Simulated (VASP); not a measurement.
## CaS (Oldhamite): energy at zero smearing against volume scale, fitted and tested on a withheld row

The database entry behind the starting cell differs from later determinations by our own check (0.1 to 0.3 % short, probably kX units), so it need not match the best structure at ambient conditions.

System: CaS (Oldhamite), 1 Ca and 1 S in the cell, space group Fm-3m. From the study “CaS (Oldhamite): thermal expansion”.

Method: PBEsol; plane waves and PAW (Ca_sv, S) (VASP 6.6.1). Settings shared by all rows: PAW datasets (Ca_sv, S), PAW release PBE 64, 10×10×10 k-mesh, ENCUT 400 eV, ISMEAR 0, SIGMA 0.05 eV. Phonon-phonon terms beyond the change with volume are left out, and the supercell is small, so the curves are least sure at high temperature.

Results; the value marked ? is withheld:

```
volume scale  energy at zero smearing (eV)
        0.98                     -10.91139
           1                     -10.91525
        1.02                     -10.91223
        1.04                     -10.90298
        1.06                             ?
        1.08                     -10.86819
```

Q: Fit the rows given and predict the energy at zero smearing at volume scale = 1.06.

**Law.** Energy against volume follows the Birch–Murnaghan form, which is a polynomial in the Eulerian strain: second order (which fixes B′ at 4), a parabola in t = (V/1.04)^(−2/3) − 1. In symbols, E = c0 + c1 t + c2 t², with energy at zero smearing in eV.

**Fit.** Least squares on 5 rows gives c0 = -10.903, c1 = -0.94665 and c2 = 18.2801.

```
volume scale          t   computed         fit  computed − fit
        0.98   0.040411  -10.91139  -10.911403        0.000013
           1   0.026492  -10.91525  -10.915249       -0.000001
        1.02    0.01303  -10.91223  -10.912231        0.000001
        1.04          0  -10.90298  -10.903000        0.000020
        1.08  -0.024846  -10.86819  -10.868194        0.000004
```

The slope vanishes at t = 0.02589, so the minimum lies at V = 1.04 × (1 + t)^(−3/2) = 1.001.

**Prediction.** At volume scale = 1.06, t = -0.012619, so the law predicts -10.888144 eV. The computed value is -10.88811 eV, 0.000034 above the prediction. The row lies between fitted rows, so this is an interpolation. The miss is 3.1 times the rms residual of the fit, 0.000011.

Wall times in the study that this comes from, which may hold more runs than are used here (VASP, cell relaxation, PBEsol, CaS, 2 atoms, k-mesh 10×10×10, cutoff 400 eV): 6 runs, 2.6 to 4 s each, on 12 MPI ranks of Intel Xeon 6975P-C (Granite Rapids), shared host.

[Lines on the potential files, build, host, timing and source positions are cut from VASP's logs without a mark.]

[Logs are printed without paths, hosts, clocks, repeated set-up lines and the standing remarks that a program may print on its own settings, such as how far it seeks lower states.]

[Hosts, paths, dates, database ids (printed as entryN), source tags and the programs' standing remarks are cut or masked in the printed files.]

[In band tables of VASP the shares of atoms and orbitals are scaled to a sum of 1 inside the atoms' spheres.]
